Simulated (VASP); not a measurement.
# Fe3Au (P1) in VASP: single point with PBE

Aim: the single point of Fe3Au with PBE.

All numbers are computed with VASP 6.6.1; they aren't measurements. Logs are shortened: lines on timing, memory, paths and dates and some standing lists are left out, and cuts for length are marked.

### Step 1. The cell of the first run

The typed cell holds 8 atoms: a = 5.396 Å, b = 5.396 Å, c = 4.298 Å, α = 90.00°, β = 90.00°, γ = 120.00°.

The cell comes from a database or a generator and needn't be the stable form of this composition.

### Step 2. Single point, PBE, collinear spin, ferromagnetic start (atoms moved at random, drawn with an rms of 0.05 Å)

Input file INCAR:

```
PREC = Accurate
ENCUT = 520
EDIFF = 1E-7
ISMEAR = -1
SIGMA = 0.05
LREAL = False
LASPH = True
NELM = 120
ALGO = Normal
ISIF = 2
LWAVE = False
LCHARG = False
ISPIN = 2
MAGMOM = 0 0 3 3 3 3 3 3
LORBIT = 11
LMAXMIX = 4
GGA = PE
NBANDS = 49
```

Input file KPOINTS:

```
regular mesh
0
Gamma
  6 6 6
```

Input file POSCAR:

```
Fe3Au
1.0
    5.3959864527      0.0000000000      0.0000000000
   -2.6979932264      4.6730613465      0.0000000000
    0.0000000000      0.0000000000      4.2980060000
Au Fe
2 6
Direct
    0.3285300000      0.6628010000      0.7506500000
    0.6699340000      0.3330140000      0.2392560000
    0.1596350000      0.3085420000      0.2722920000
    0.1562370000      0.8528510000      0.2404650000
    0.6930200000      0.8409540000      0.2704470000
    0.8550440000      0.6910360000      0.7385250000
    0.8573500000      0.1601240000      0.7568910000
    0.3139280000      0.1580870000      0.7506180000
```

Potentials or basis: VASP PAW PBE potentials, release 64 (Au, Fe).

On the command line:

```console
cat potpaw_PBE.64/Au/POTCAR potpaw_PBE.64/Fe/POTCAR > POTCAR
mpirun -np 1 vasp_std > vasp.out
```

OUTCAR:

```text
PREC = Accurate
   ENCUT = 520
   EDIFF = 1E-7
   ISMEAR = -1
   LREAL = False
   LASPH = True
   NELM = 120
   ISIF = 2
   ISPIN = 2
   LORBIT = 11
   GGA = PE

 ion  position               nearest neighbor table
   1  0.329  0.663  0.751-   7 2.63   6 2.63   3 2.64   5 2.68   8 2.68   4 2.70   8 2.71   6 2.77
                             4 2.77   7 2.77   3 2.79   5 2.81
   2  0.670  0.333  0.239-   7 2.67   8 2.68   5 2.68   4 2.69   3 2.69   3 2.71   4 2.72   6 2.72
                             5 2.72   6 2.73   8 2.76   7 2.79
   3  0.160  0.309  0.272-   4 2.45   8 2.50   7 2.52   5 2.52   7 2.63   1 2.64   8 2.66   2 2.69
                             2 2.71   1 2.79   5 2.88   4 2.95
   4  0.156  0.853  0.240-   3 2.45   5 2.47   8 2.54   6 2.56   6 2.58   8 2.62   2 2.69   1 2.70
                             2 2.72   1 2.77   5 2.93   3 2.95
   5  0.693  0.841  0.270-   4 2.47   6 2.48   3 2.52   7 2.57   7 2.66   1 2.68   2 2.68   6 2.71
                             2 2.72   1 2.81   3 2.88   4 2.93
   6  0.855  0.691  0.739-   5 2.48   8 2.50   7 2.53   4 2.56   4 2.58   1 2.63   5 2.71   2 2.72
                             2 2.73   1 2.77   7 2.87   8 2.90
   7  0.857  0.160  0.757-   8 2.47   3 2.52   6 2.53   5 2.57   3 2.63   1 2.63   5 2.66   2 2.67
                             1 2.77   2 2.79   6 2.87   8 2.93
   8  0.314  0.158  0.751-   7 2.47   6 2.50   3 2.50   4 2.54   4 2.62   3 2.66   2 2.68   1 2.68
                             1 2.71   2 2.76   6 2.90   7 2.93

  LATTYP: Found a hexagonal cell.
 ALAT       =     5.3959864527
 C/A-ratio  =     0.7965190494

  Lattice vectors:

 A1 = (   5.3959864527,   0.0000000000,   0.0000000000)
 A2 = (  -2.6979932264,   4.6730613465,   0.0000000000)
 A3 = (   0.0000000000,   0.0000000000,   4.2980060000)

Analysis of symmetry for initial positions (statically):
=====================================================================
 Subroutine PRICEL returns:
 Original cell was already a primitive cell.

 Routine SETGRP: Setting up the symmetry group for a
 hexagonal supercell.

 Subroutine GETGRP returns: Found  1 space group operations
 (whereof  1 operations were pure point group operations)
 out of a pool of 24 trial point group operations.

The static configuration has the point symmetry C_1 .

Analysis of symmetry for dynamics (positions and initial velocities):
=====================================================================
 Subroutine PRICEL returns:
 Original cell was already a primitive cell.

 Routine SETGRP: Setting up the symmetry group for a
 hexagonal supercell.

 Subroutine GETGRP returns: Found  1 space group operations
 (whereof  1 operations were pure point group operations)
 out of a pool of 24 trial point group operations.

The dynamic configuration has the point symmetry C_1 .

Analysis of structural, dynamic, and magnetic symmetry:
[... 170 lines left out ...]

 E-fermi :   6.6855     XC(G=0): -12.6355

 val. band max:        6.6851022701   @ k =  -0.3333  -0.0000   0.1667
 cond. band min:       6.6866138564   @ k =   0.1667   0.0000   0.5000
 fundamental gap:      0.0015115863
 Fermi energy:         6.6855486628

 spin component 1

 k-point     1 :       0.0000    0.0000    0.0000
  band No.  band energies     occupation
      1      -2.2421      1.00000
      2       0.5894      1.00000
      3       0.8457      1.00000
      4       0.8613      1.00000
      5       0.8827      1.00000
      6       0.9005      1.00000
[... 1189 lines left out ...]
     46       9.5456      0.00000
     47       9.8335      0.00000

 [... further k-points ...]

 spin component 2

 k-point     1 :       0.0000    0.0000    0.0000
  band No.  band energies     occupation
      1      -2.0945      1.00000
      2       0.9138      1.00000
      3       1.1725      1.00000
      4       1.1909      1.00000
      5       1.2947      1.00000
      6       1.3093      1.00000
[... 1189 lines left out ...]
     46      10.8521      0.00000
     47      10.9927      0.00000

 [... further k-points ...]

 [bands above 47 left out]

------------------------ aborting loop because EDIFF is reached ----------------------------------------

  FORCE on cell =-STRESS in cart. coord.  units (eV):
  Direction    XX          YY          ZZ          XY          YZ          ZX
  --------------------------------------------------------------------------------------
  -------------------------------------------------------------------------------------
  Total       -0.2053857      0.1669785      0.2630363      0.4471368      0.7927121     -0.7500951
  in kB       -3.0362767      2.4684920      3.8885432      6.6101546     11.7188958    -11.0888771
  external PRESSURE =       1.1069195 kB  Pullay stress =       0.0000000 kB

 VOLUME and BASIS-vectors are now :
 -----------------------------------------------------------------------------
  energy-cutoff  :      520.00
  volume of cell :      108.38
      direct lattice vectors                 reciprocal lattice vectors
     5.395986453  0.000000000  0.000000000     0.185322926  0.106996241  0.000000000
    -2.697993226  4.673061346  0.000000000     0.000000000  0.213992483  0.000000000
     0.000000000  0.000000000  4.298006000     0.000000000  0.000000000  0.232666032

 POSITION                                       TOTAL-FORCE (eV/Angst)
 -----------------------------------------------------------------------------------
     -0.01549      3.09731      3.22630         0.475789      0.483028      0.372075
      2.71649      1.55619      1.02832         0.133402     -0.029647      0.276999
      0.02894      1.44184      1.17031        -0.067665      0.178681     -0.465411
     -1.45793      3.98543      1.03352         0.069623     -0.089320     -0.008948
      1.47064      3.92983      1.16238        -0.294281     -0.020373     -0.478173
      2.74940      3.22925      3.17418        -0.383274     -0.189298      0.184767
      4.19424      0.74827      3.25312        -0.232247     -0.414122      0.172209
      1.26743      0.73875      3.22616         0.298654      0.081050     -0.053518
 -----------------------------------------------------------------------------------
    total drift:                               -0.000433      0.000155     -0.000297

  FREE ENERGIE OF THE ION-ELECTRON SYSTEM (eV)
  ---------------------------------------------------
  free  energy   TOTEN  =       -54.7202240378 eV

  energy  without entropy=      -54.6546423929  energy(sigma->0) =      -54.68743322

 total charge

# of ion       s       p       d       tot
------------------------------------------
    1        0.691   0.508   8.621   9.820
    2        0.690   0.507   8.621   9.818
    3        0.433   0.440   6.216   7.088
    4        0.432   0.434   6.219   7.085
    5        0.426   0.427   6.199   7.052
    6        0.429   0.435   6.205   7.070
    7        0.428   0.430   6.207   7.065
    8        0.431   0.438   6.212   7.081
--------------------------------------------------
tot          3.960   3.619  54.499  62.079

 magnetization (x)

# of ion       s       p       d       tot
------------------------------------------
    1       -0.036  -0.068   0.164   0.060
    2       -0.036  -0.068   0.161   0.056
    3       -0.010  -0.026   2.633   2.597
    4       -0.010  -0.024   2.624   2.590
    5       -0.010  -0.025   2.683   2.649
    6       -0.010  -0.026   2.659   2.624
    7       -0.010  -0.023   2.656   2.623
    8       -0.010  -0.026   2.637   2.601
--------------------------------------------------
tot         -0.131  -0.286  16.217  15.800
```

OSZICAR:

```text
N       E                     dE             d eps       ncg     rms          rms(c)
DAV:   1     0.628073405077E+03    0.62807E+03   -0.30294E+04 21952   0.174E+03
[... 16 lines left out ...]
DAV:  18    -0.547202292161E+02    0.40256E-04   -0.28927E-04 31814   0.187E-01    0.603E-02
DAV:  19    -0.547202370360E+02   -0.78198E-05   -0.95059E-05 28413   0.140E-01    0.632E-02
DAV:  20    -0.547202254366E+02    0.11599E-04   -0.65400E-05 27152   0.134E-01    0.267E-02
DAV:  21    -0.547202253608E+02    0.75789E-07   -0.88028E-06 31879   0.428E-02    0.127E-02
DAV:  22    -0.547202244107E+02    0.95009E-06   -0.16787E-06 30300   0.149E-02    0.624E-03
DAV:  23    -0.547202241007E+02    0.30998E-06   -0.50000E-07 17064   0.789E-03    0.260E-03
DAV:  24    -0.547202240378E+02    0.62943E-07   -0.21200E-07 11994   0.644E-03
   1 F= -.54720224E+02 E0= -.54687433E+02  d E =-.655816E-01  mag=    15.8195
```

stdout:

```text
POSCAR found type information on POSCAR AuFe
 POSCAR found :  2 types and       8 ions
 scaLAPACK will be used
 LDA part: xc-table for (Slater+PW92), standard interpolation
 POSCAR, INCAR and KPOINTS ok, starting setup
 FFT: planning ... GRIDC
 FFT: planning ... GRID_SOFT
 FFT: planning ... GRID
 WAVECAR not read
 entering main loop
```

Run time: 24 min. Hardware: 1 thread of Intel Xeon Platinum 8488C (Sapphire Rapids), shared host; peak memory 0.85 GiB.

Results:

- Free energy: -54.7202 eV
- Pressure: 0.1 GPa
- Largest force: 0.773 eV/Å
- Band gap on the k mesh: none (metal or under the smearing width)
- Net moment: 15.82 μB per cell
- Site moments: Au +0.06; Fe +2.60, +2.59, +2.65, +2.62 μB
- Valence electrons inside the program's atomic spheres: Au 9.82; Fe 7.09, 7.08, 7.05, 7.07

Forces on the atoms (eV/Å):
```
Au   0.476  0.483  0.372
Au   0.133 -0.030  0.277
Fe  -0.068  0.179 -0.465
Fe   0.070 -0.089 -0.009
Fe  -0.294 -0.020 -0.478
Fe  -0.383 -0.189  0.185
Fe  -0.232 -0.414  0.172
Fe   0.299  0.081 -0.054
```

The run has no spin-orbit coupling, so splittings on Au are missing.
